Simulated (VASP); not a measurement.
# Shielding tensors and field gradients of BaF2 (Frankdicksonite), part 2 of 4

What are the shielding tensors of BaF2 (Frankdicksonite)? The cell is of the fluorite type, one of the forms listed for this formula, which need not be the common one. The start is a cell from a database of measured crystal structures.

VASP 6.6.1, plane waves and PAW; the level of theory is named at each step.

So far. Step 2 (Ground state): The cell has a gap of 6.76 eV on this mesh and a pressure of +2.4 GPa, which holds the misfit of the given cell and coordinates with this functional, and any error of cutoff, mesh and data sets. Spin-orbit coupling is left out, which can shift or reorder these edges.

## (3) Shielding tensors

This step: chemical shifts by linear response (GIPAW), PBE; plane waves and PAW (Ba_sv, F) (VASP 6.6.1).

LCHIMAG computes the induced currents by linear response. It needs tightly converged orbitals and a cutoff well above the default; LEFG adds the field gradients at no cost.

INCAR reads:

```
SYSTEM = BaF2
PREC = Accurate
ENCUT = 560
EDIFF = 1E-09
NELM = 100
ISMEAR = 0
SIGMA = 0.01
LREAL = .FALSE.
ALGO = Normal
GGA = PE
NBANDS = 18
LWAVE = .FALSE.
LCHARG = .FALSE.
KPAR = 2
LCHIMAG = .TRUE.
LEFG = .TRUE.
DQ = 0.001
ICHIBARE = 1
LNMR_SYM_RED = .TRUE.
```

POSCAR reads:

```
BaF2
1.0
    0.0000000000      3.1000500000      3.1000500000
    3.1000500000      0.0000000000      3.1000500000
    3.1000500000      3.1000500000      0.0000000000
Ba F
1 2
Direct
    0.0000000000      0.0000000000      0.0000000000
    0.7500000000      0.7500000000      0.7500000000
    0.2500000000      0.2500000000      0.2500000000
```

KPOINTS reads:

```
Automatic mesh
0
Gamma
6 6 6
0 0 0
```

The projector-augmented-wave data sets are Ba_sv and F (PBE family, release 64).

Launch:

```
> mpirun -np 2 vasp_std
```

The log of the run:

```text
[... set-up lines as in an earlier step ...]
 entering main loop
       N       E                     dE             d eps       ncg     rms          rms(c)
DAV:   1     0.158171896930E+03    0.15817E+03   -0.13626E+04   576   0.132E+03
DAV:   2    -0.114324449279E+02   -0.16960E+03   -0.16106E+03   742   0.278E+02
DAV:   3    -0.187614413269E+02   -0.73290E+01   -0.73090E+01   706   0.616E+01
DAV:   4    -0.188740031003E+02   -0.11256E+00   -0.11248E+00   752   0.708E+00
DAV:   5    -0.188775294157E+02   -0.35263E-02   -0.35260E-02   706   0.936E-01    0.857E+00
DAV:   6    -0.170838682449E+02    0.17937E+01   -0.81081E+00   594   0.225E+01    0.424E+00
DAV:   7    -0.170823296109E+02    0.15386E-02   -0.33460E-01   634   0.446E+00    0.219E+00
DAV:   8    -0.171003516536E+02   -0.18022E-01   -0.66079E-02   624   0.280E+00    0.315E-01
DAV:   9    -0.171070570763E+02   -0.67054E-02   -0.14070E-02   692   0.841E-01    0.138E-01
DAV:  10    -0.171100412504E+02   -0.29842E-02   -0.37237E-03   608   0.425E-01    0.507E-02
DAV:  11    -0.171100309968E+02    0.10254E-04   -0.48505E-04   720   0.168E-01    0.300E-02
DAV:  12    -0.171100369614E+02   -0.59646E-05   -0.11402E-04   602   0.755E-02    0.252E-03
DAV:  13    -0.171100374641E+02   -0.50267E-06   -0.20483E-06   714   0.113E-02    0.168E-03
DAV:  14    -0.171100379147E+02   -0.45068E-06   -0.15432E-07   618   0.312E-03    0.812E-04
DAV:  15    -0.171100379747E+02   -0.59991E-07   -0.11561E-07   654   0.240E-03    0.486E-04
DAV:  16    -0.171100379760E+02   -0.13006E-08   -0.45999E-09   718   0.521E-04    0.252E-04
DAV:  17    -0.171100379695E+02    0.65293E-08   -0.74329E-10   500   0.225E-04    0.523E-05
DAV:  18    -0.171100379694E+02    0.73669E-10   -0.22781E-11   354   0.398E-05
ion   1
     0.0000000    -0.0000000    -0.0000000     0.0000000     0.0000000     0.0000000
     0.0000600    -0.0000000    -0.0000000     0.0000000     0.0000000     0.0000000
     0.0000826    -0.0000000    -0.0000000     0.0000000     0.0000000     0.0000000
     0.0001137    -0.0000000    -0.0000000     0.0000000     0.0000000     0.0000000
     0.0001566    -0.0000000    -0.0000000     0.0000000     0.0000000     0.0000000

     0.0000000    -0.0000000    -0.0000000    -0.0000000     0.0000000     0.0000000
     0.0000600    -0.0000000    -0.0000000    -0.0000000     0.0000000     0.0000000
     0.0000826    -0.0000000    -0.0000000    -0.0000000     0.0000000     0.0000000
     0.0001137    -0.0000000    -0.0000000    -0.0000000     0.0000000     0.0000000
     0.0001566    -0.0000000    -0.0000000    -0.0000000     0.0000000     0.0000000

ion   2
     0.0000000    -0.0000000    -0.0000000     0.0000000    -0.0000000    -0.0000000
     0.0000310    -0.0000000    -0.0000000     0.0000000    -0.0000000    -0.0000000
     0.0000427    -0.0000000    -0.0000000     0.0000000    -0.0000000    -0.0000000
     0.0000588    -0.0000000    -0.0000000     0.0000000    -0.0000000    -0.0000000
     0.0000810    -0.0000000    -0.0000000     0.0000000    -0.0000000    -0.0000000

     0.0000000    -0.0000000    -0.0000000     0.0000000    -0.0000000    -0.0000000
     0.0000310    -0.0000000    -0.0000000     0.0000000    -0.0000000    -0.0000000
     0.0000427    -0.0000000    -0.0000000     0.0000000    -0.0000000    -0.0000000
     0.0000588    -0.0000000    -0.0000000     0.0000000    -0.0000000    -0.0000000
     0.0000810    -0.0000000    -0.0000000     0.0000000    -0.0000000    -0.0000000

ion   3
     0.0000000    -0.0000000    -0.0000000     0.0000000     0.0000000    -0.0000000
     0.0000310    -0.0000000    -0.0000000     0.0000000     0.0000000    -0.0000000
     0.0000427    -0.0000000    -0.0000000     0.0000000     0.0000000    -0.0000000
     0.0000588    -0.0000000    -0.0000000     0.0000000     0.0000000    -0.0000000
     0.0000810    -0.0000000    -0.0000000     0.0000000     0.0000000    -0.0000000

     0.0000000    -0.0000000    -0.0000000     0.0000000     0.0000000    -0.0000000
     0.0000310    -0.0000000    -0.0000000     0.0000000     0.0000000    -0.0000000
     0.0000427    -0.0000000    -0.0000000     0.0000000     0.0000000    -0.0000000
     0.0000588    -0.0000000    -0.0000000     0.0000000     0.0000000    -0.0000000
     0.0000810    -0.0000000    -0.0000000     0.0000000     0.0000000    -0.0000000

   1 F= -.17110038E+02 E0= -.17110038E+02  d E =-.377128E-69
DAV:   1    -0.227455256066E+03   -0.22746E+03    0.00000E+00     0   0.000E+00
DAV:   2    -0.227455256066E+03    0.00000E+00    0.00000E+00     0   0.000E+00
BDIR= 1  IDIR= 2  IQ= -1
DAV:   1    -0.454909730431E+03   -0.45491E+03   -0.20566E-02   598   0.100E+00
DAV:   2    -0.454909882578E+03   -0.15215E-03   -0.15215E-03   694   0.241E-01
DAV:   3    -0.454909884498E+03   -0.19201E-05   -0.19201E-05   838   0.169E-02
DAV:   4    -0.454909884502E+03   -0.39652E-08   -0.40827E-08   726   0.866E-04
DAV:   5    -0.454909884502E+03   -0.12324E-09   -0.49711E-10   540   0.605E-05
       N       E                     dE             d eps       ncg     rms
RMM:   1    -0.816731846841E+02   -0.81673E+02   -0.10178E+02   917   0.570E+01
RMM:   2    -0.841229917757E+02   -0.24498E+01   -0.69635E+00  1120   0.824E+00
RMM:   3    -0.842538253557E+02   -0.13083E+00   -0.13139E-01  1087   0.128E+00
RMM:   4    -0.842597035345E+02   -0.58782E-02   -0.16075E-02  1136   0.309E-01
RMM:   5    -0.842600290453E+02   -0.32551E-03   -0.37088E-04  1127   0.557E-02
RMM:   6    -0.842600457101E+02   -0.16665E-04   -0.48020E-05  1105   0.146E-02
RMM:   7    -0.842600465102E+02   -0.80014E-06   -0.61516E-07  1057   0.250E-03
RMM:   8    -0.842600465303E+02   -0.20104E-07   -0.48729E-08   997   0.635E-04
RMM:   9    -0.842600465319E+02   -0.15589E-08   -0.23998E-09   789   0.153E-04
RMM:  10    -0.842600465320E+02   -0.72887E-10   -0.13329E-10   573   0.631E-05
BDIR= 1  IDIR= 2  IQ=  0
DAV:   1    -0.454910496331E+03   -0.45491E+03   -0.64532E-12   312   0.159E-05
DAV:   2    -0.454910496331E+03    0.92371E-10   -0.20964E-12   308   0.505E-06
       N       E                     dE             d eps       ncg     rms
RMM:   1    -0.816583224156E+02   -0.81658E+02   -0.10171E+02   917   0.570E+01
RMM:   2    -0.841061070756E+02   -0.24478E+01   -0.69667E+00  1120   0.824E+00
RMM:   3    -0.842368263671E+02   -0.13072E+00   -0.13103E-01  1078   0.128E+00
RMM:   4    -0.842426916344E+02   -0.58653E-02   -0.16062E-02  1113   0.308E-01
RMM:   5    -0.842430165548E+02   -0.32492E-03   -0.37130E-04  1088   0.555E-02
RMM:   6    -0.842430330482E+02   -0.16493E-04   -0.47509E-05  1043   0.144E-02
RMM:   7    -0.842430338389E+02   -0.79072E-06   -0.60496E-07   982   0.246E-03
[...]
RLQ:   8    -0.120692311391E+01   -0.24126E-08   -0.58291E-09   647   0.163E-04
RLQ:   9    -0.120692311402E+01   -0.10803E-09   -0.13081E-10   487   0.610E-05
BDIR= 3  IDIR= 1  IQ= -1
DAV:   1    -0.454911932236E+03   -0.45491E+03   -0.20801E-02   596   0.100E+00
DAV:   2    -0.454912100091E+03   -0.16785E-03   -0.16785E-03   704   0.244E-01
DAV:   3    -0.454912103268E+03   -0.31772E-05   -0.31772E-05   812   0.195E-02
DAV:   4    -0.454912103306E+03   -0.38081E-07   -0.38175E-07   734   0.134E-03
DAV:   5    -0.454912103307E+03   -0.18900E-09   -0.16572E-09   584   0.967E-05
       N       E                     dE             d eps       ncg     rms
RMM:   1    -0.800923859804E+02   -0.80092E+02   -0.93254E+01   956   0.569E+01
RMM:   2    -0.824849711530E+02   -0.23926E+01   -0.81799E+00  1129   0.861E+00
RMM:   3    -0.826327981989E+02   -0.14783E+00   -0.15128E-01  1111   0.137E+00
RMM:   4    -0.826406264241E+02   -0.78282E-02   -0.23068E-02  1167   0.355E-01
RMM:   5    -0.826409695295E+02   -0.34311E-03   -0.28534E-04  1136   0.526E-02
RMM:   6    -0.826409825663E+02   -0.13037E-04   -0.41147E-05  1130   0.134E-02
RMM:   7    -0.826409831787E+02   -0.61244E-06   -0.62622E-07  1090   0.257E-03
RMM:   8    -0.826409832023E+02   -0.23554E-07   -0.62696E-08  1040   0.654E-04
RMM:   9    -0.826409832036E+02   -0.13183E-08   -0.17681E-09   810   0.139E-04
RMM:  10    -0.826409832037E+02   -0.53703E-10   -0.83642E-11   572   0.595E-05
BDIR= 3  IDIR= 1  IQ=  0
DAV:   1    -0.454910496331E+03   -0.45491E+03   -0.64377E-12   312   0.159E-05
DAV:   2    -0.454910496331E+03    0.76682E-10   -0.29208E-12   308   0.505E-06
       N       E                     dE             d eps       ncg     rms
RMM:   1    -0.800851909980E+02   -0.80085E+02   -0.93218E+01   956   0.569E+01
RMM:   2    -0.824765637580E+02   -0.23914E+01   -0.81804E+00  1129   0.861E+00
RMM:   3    -0.826245186907E+02   -0.14795E+00   -0.15141E-01  1098   0.137E+00
RMM:   4    -0.826323530163E+02   -0.78343E-02   -0.23113E-02  1140   0.355E-01
RMM:   5    -0.826326925623E+02   -0.33955E-03   -0.28080E-04  1101   0.519E-02
RMM:   6    -0.826327051617E+02   -0.12599E-04   -0.40107E-05  1072   0.131E-02
RMM:   7    -0.826327057666E+02   -0.60496E-06   -0.63150E-07   999   0.257E-03
RMM:   8    -0.826327057910E+02   -0.24372E-07   -0.64062E-08   999   0.660E-04
RMM:   9    -0.826327057923E+02   -0.13369E-08   -0.16736E-09   784   0.136E-04
RMM:  10    -0.826327057924E+02   -0.45887E-10   -0.56720E-11   549   0.567E-05
BDIR= 3  IDIR= 1  IQ=  1
DAV:   1    -0.454908698932E+03   -0.45491E+03   -0.20802E-02   596   0.100E+00
DAV:   2    -0.454908866930E+03   -0.16800E-03   -0.16800E-03   704   0.244E-01
DAV:   3    -0.454908870112E+03   -0.31822E-05   -0.31822E-05   818   0.194E-02
DAV:   4    -0.454908870150E+03   -0.37811E-07   -0.37808E-07   742   0.131E-03
DAV:   5    -0.454908870150E+03   -0.14046E-09   -0.15429E-09   570   0.931E-05
       N       E                     dE             d eps       ncg     rms
RMM:   1    -0.800774710521E+02   -0.80077E+02   -0.93182E+01   956   0.569E+01
RMM:   2    -0.824675888876E+02   -0.23901E+01   -0.81809E+00  1129   0.860E+00
RMM:   3    -0.826156698020E+02   -0.14808E+00   -0.15153E-01  1111   0.137E+00
RMM:   4    -0.826235050431E+02   -0.78352E-02   -0.23104E-02  1167   0.354E-01
RMM:   5    -0.826238463559E+02   -0.34131E-03   -0.28615E-04  1136   0.522E-02
RMM:   6    -0.826238590325E+02   -0.12677E-04   -0.40209E-05  1129   0.132E-02
RMM:   7    -0.826238596413E+02   -0.60879E-06   -0.64179E-07  1091   0.259E-03
RMM:   8    -0.826238596662E+02   -0.24970E-07   -0.66511E-08  1043   0.669E-04
RMM:   9    -0.826238596676E+02   -0.13846E-08   -0.17945E-09   809   0.139E-04
RMM:  10    -0.826238596677E+02   -0.53419E-10   -0.82580E-11   572   0.585E-05
BDIR= 3  IDIR= 2  IQ= -1
DAV:   1    -0.454909730431E+03   -0.45491E+03   -0.20566E-02   598   0.100E+00
DAV:   2    -0.454909882578E+03   -0.15215E-03   -0.15215E-03   694   0.241E-01
DAV:   3    -0.454909884498E+03   -0.19201E-05   -0.19201E-05   838   0.169E-02
DAV:   4    -0.454909884502E+03   -0.41229E-08   -0.40826E-08   726   0.866E-04
DAV:   5    -0.454909884502E+03   -0.52069E-10   -0.49780E-10   540   0.605E-05
       N       E                     dE             d eps       ncg     rms
RMM:   1    -0.805060633620E+02   -0.80506E+02   -0.95410E+01   940   0.570E+01
RMM:   2    -0.829194341213E+02   -0.24134E+01   -0.80121E+00  1113   0.855E+00
RMM:   3    -0.830667510313E+02   -0.14732E+00   -0.14146E-01  1096   0.137E+00
RMM:   4    -0.830750122105E+02   -0.82612E-02   -0.24873E-02  1157   0.366E-01
RMM:   5    -0.830753466933E+02   -0.33448E-03   -0.25906E-04  1130   0.516E-02
RMM:   6    -0.830753592259E+02   -0.12533E-04   -0.37345E-05  1108   0.134E-02
RMM:   7    -0.830753599088E+02   -0.68284E-06   -0.57003E-07  1060   0.250E-03
RMM:   8    -0.830753599336E+02   -0.24870E-07   -0.69238E-08  1032   0.672E-04
RMM:   9    -0.830753599350E+02   -0.13790E-08   -0.15499E-09   806   0.133E-04
RMM:  10    -0.830753599351E+02   -0.39478E-10   -0.54989E-11   554   0.566E-05
BDIR= 3  IDIR= 2  IQ=  0
DAV:   1    -0.454910496331E+03   -0.45491E+03   -0.61173E-12   312   0.159E-05
DAV:   2    -0.454910496331E+03    0.16007E-09   -0.16036E-12   308   0.505E-06
       N       E                     dE             d eps       ncg     rms
RMM:   1    -0.805208532850E+02   -0.80521E+02   -0.95474E+01   940   0.570E+01
RMM:   2    -0.829364395595E+02   -0.24156E+01   -0.80119E+00  1113   0.855E+00
RMM:   3    -0.830836310230E+02   -0.14719E+00   -0.14134E-01  1082   0.137E+00
RMM:   4    -0.830918849438E+02   -0.82539E-02   -0.24857E-02  1123   0.366E-01
RMM:   5    -0.830922172577E+02   -0.33231E-03   -0.25366E-04  1096   0.513E-02
RMM:   6    -0.830922296954E+02   -0.12438E-04   -0.37195E-05  1052   0.133E-02
RMM:   7    -0.830922303750E+02   -0.67966E-06   -0.56217E-07   993   0.249E-03
RMM:   8    -0.830922303995E+02   -0.24529E-07   -0.67828E-08   986   0.667E-04
RMM:   9    -0.830922304009E+02   -0.13644E-08   -0.15176E-09   781   0.132E-04
RMM:  10    -0.830922304010E+02   -0.41098E-10   -0.59986E-11   534   0.563E-05
BDIR= 3  IDIR= 2  IQ=  1
DAV:   1    -0.454910898423E+03   -0.45491E+03   -0.20565E-02   598   0.100E+00
DAV:   2    -0.454911050485E+03   -0.15206E-03   -0.15206E-03   694   0.242E-01
DAV:   3    -0.454911052403E+03   -0.19179E-05   -0.19179E-05   832   0.170E-02
DAV:   4    -0.454911052407E+03   -0.45162E-08   -0.44581E-08   718   0.892E-04
DAV:   5    -0.454911052408E+03   -0.87880E-10   -0.61829E-10   554   0.639E-05
       N       E                     dE             d eps       ncg     rms
RMM:   1    -0.805351240712E+02   -0.80535E+02   -0.95539E+01   940   0.570E+01
RMM:   2    -0.829528293693E+02   -0.24177E+01   -0.80110E+00  1113   0.856E+00
RMM:   3    -0.830998993305E+02   -0.14707E+00   -0.14121E-01  1099   0.137E+00
RMM:   4    -0.831081442773E+02   -0.82449E-02   -0.24828E-02  1163   0.366E-01
RMM:   5    -0.831084757400E+02   -0.33146E-03   -0.25278E-04  1127   0.512E-02
RMM:   6    -0.831084881013E+02   -0.12361E-04   -0.36988E-05  1112   0.133E-02
RMM:   7    -0.831084887717E+02   -0.67040E-06   -0.54956E-07  1060   0.245E-03
RMM:   8    -0.831084887951E+02   -0.23379E-07   -0.64839E-08  1030   0.653E-04
RMM:   9    -0.831084887964E+02   -0.13140E-08   -0.15434E-09   807   0.132E-04
RMM:  10    -0.831084887965E+02   -0.41098E-10   -0.59907E-11   557   0.570E-05
       N       E                     dE             d eps       ncg     rms
RLQ:   1    -0.112977438539E+01   -0.11298E+01   -0.19288E+00   886   0.667E+00
RLQ:   2    -0.116610103354E+01   -0.36327E-01   -0.51500E-02   961   0.838E-01
RLQ:   3    -0.116832580551E+01   -0.22248E-02   -0.36343E-03   977   0.159E-01
RLQ:   4    -0.116844948155E+01   -0.12368E-03   -0.25085E-04   954   0.389E-02
RLQ:   5    -0.116845704604E+01   -0.75645E-05   -0.13347E-05   858   0.821E-03
RLQ:   6    -0.116845756418E+01   -0.51814E-06   -0.12868E-06   760   0.216E-03
RLQ:   7    -0.116845758691E+01   -0.22727E-07   -0.37869E-08   688   0.435E-04
RLQ:   8    -0.116845758782E+01   -0.90905E-09   -0.14788E-09   561   0.120E-04
```

The job ended after 3.3 min (2 MPI ranks of Intel Xeon Platinum 8259CL at 2.50GHz (Skylake/Cascade Lake), shared host; peak memory 0.57 GiB).

From OUTCAR (step 3):

```text
The static configuration has the point symmetry O_h .

 Found     16 irreducible k-points:

   k-points           NKPTS =     16   k-points in BZ     NKDIM =     16   number of bands    NBANDS=     18

   ENCUT  =  560.0 eV  41.16 Ry    6.42 a.u.   8.46  8.46  8.46*2*pi/ulx,y,z

   NELECT =      24.0000    total number of electrons

  Total        0.8813793      0.8813793      0.8813793      0.0000000     -0.0000000      0.0000000
  in kB       23.6993990     23.6993990     23.6993990      0.0000000     -0.0000000      0.0000000
  external PRESSURE =      23.6993990 kB  Pullay stress =       0.0000000 kB

  energy-cutoff  :      560.00
  volume of cell :       59.58
      direct lattice vectors                 reciprocal lattice vectors
     0.000000000  3.100050000  3.100050000    -0.161287721  0.161287721  0.161287721
     3.100050000  0.000000000  3.100050000     0.161287721 -0.161287721  0.161287721
     3.100050000  3.100050000  0.000000000     0.161287721  0.161287721 -0.161287721

 POSITION                                       TOTAL-FORCE (eV/Angst)
 -----------------------------------------------------------------------------------
      0.00000      0.00000      0.00000        -0.000000     -0.000000     -0.000000
      4.65008      4.65008      4.65008        -0.000000     -0.000000     -0.000000
      1.55002      1.55002      1.55002         0.000000      0.000000      0.000000
 -----------------------------------------------------------------------------------
    total drift:                                0.000000      0.000000      0.000000

 Electric field gradients after diagonalization (V/A^2)
 (convention: |V_zz| > |V_xx| > |V_yy|)
----------------------------------------------------------------------
 ion       V_xx      V_yy      V_zz     asymmetry (V_yy - V_xx)/ V_zz
----------------------------------------------------------------------
   1      -0.000    -0.000     0.000       0.000
   2       0.004     0.004    -0.007       0.000
   3       0.004     0.004    -0.007       0.000
----------------------------------------------------------------------

  ORBITAL MAGNETIC SUSCEPTIBILITY, excluding core contribution
 -------------------------------------------------------------
  Approximate magnetic susceptibility, pGv (10^-6 cm^3/mole)
     1        -41.274488          0.000000          0.000000
     2          0.000000        -41.274488         -0.000000
     3          0.000000          0.000000        -41.274488
 -------------------------------------------------------------
  Approximate magnetic susceptibility, vGv (10^-6 cm^3/mole)
     1        -37.573774          0.000000          0.000000
     2          0.000000        -37.573774          0.000000
     3         -0.000000         -0.000000        -37.573774

  CSA tensor (J. Mason, Solid State Nucl. Magn. Reson. 2, 285 (1993))
  for chemical shielding  (including the isotropic core contribution)

  BDIR labels direction of applied magnetic field (i.e. B0)
  For BDIR==1, B0 along x-axis, etc.
  Induced field listed along cartesian directions for each BDIR
 ------------------------------------------------------------------------------------------
                 EXCLUDING G=0 CONTRIBUTION              INCLUDING G=0 CONTRIBUTION
 ------------------------------------------------------------------------------------------
  ion  BDIR            X           Y           Z                X           Y           Z
          (   iso_shield        span        skew ) (   iso_shield        span        skew )
 ------------------------------------------------------------------------------------------
    1     1    5224.2930      0.0000     -0.0000        5236.4809      0.0000     -0.0000
          2      -0.0000   5224.2930      0.0000          -0.0000   5236.4809      0.0000
          3       0.0000      0.0000   5224.2930           0.0000      0.0000   5236.4809
          (    5224.2930      0.0000      0.0000 ) (    5236.4809      0.0000      0.0000 )

    2     1     142.5583     -0.0000      0.0000         154.7462     -0.0000      0.0000
          2      -0.0000    142.5583      0.0000          -0.0000    154.7462      0.0000
          3      -0.0000      0.0000    142.5583          -0.0000      0.0000    154.7462
          (     142.5583      0.0000      0.0000 ) (     154.7462      0.0000      0.0000 )

    3     1     142.5583     -0.0000     -0.0000         154.7462     -0.0000     -0.0000
          2       0.0000    142.5583      0.0000           0.0000    154.7462      0.0000
          3      -0.0000      0.0000    142.5583          -0.0000      0.0000    154.7462
          (     142.5583      0.0000      0.0000 ) (     154.7462      0.0000      0.0000 )
 ------------------------------------------------------------------------------------------

[... 4 parts as in an earlier step ...]

[... 2 further parts left out ...]
```

Spin-orbit coupling is left out, which changes shieldings on and beside heavy atoms by much.

This step gave:

```
Fermi energy                   : -1.961 eV
pressure                       : 2.370 GPa
gap on the k-mesh              : 6.775 eV
least direct gap on the k-mesh : 6.840 eV
```

Valence and core; the G = 0 term is that of a spherical sample. NMR shielding, by row:

```
atom  isotropic shielding (ppm)  span (ppm)  skew  isotropic shielding without the G = 0 term (ppm)
 Ba1                       5236           0     -                                              5224
  F2                      154.7           0     -                                             142.6
  F3                      154.7           0     -                                             142.6
```

Ordered as |Vzz| ≥ |Vxx| ≥ |Vyy|, the program's way. Electric field gradients, by row:

```
atom  Vxx (V/Å²)  Vyy (V/Å²)  Vzz (V/Å²)  asymmetry
 Ba1           0           0           0          -
  F2       0.004       0.004      -0.007          -
  F3       0.004       0.004      -0.007          -
```

[end of part 2 of 4]

[Lines on the potential files, build, host, timing and source positions are cut from VASP's logs without a mark.]

[Logs are printed without paths, hosts, clocks, repeated set-up lines and the standing remarks that a program may print on its own settings, such as how far it seeks lower states.]

[Hosts, paths, dates, database ids (printed as entryN), source tags and the programs' standing remarks are cut or masked in the printed files.]
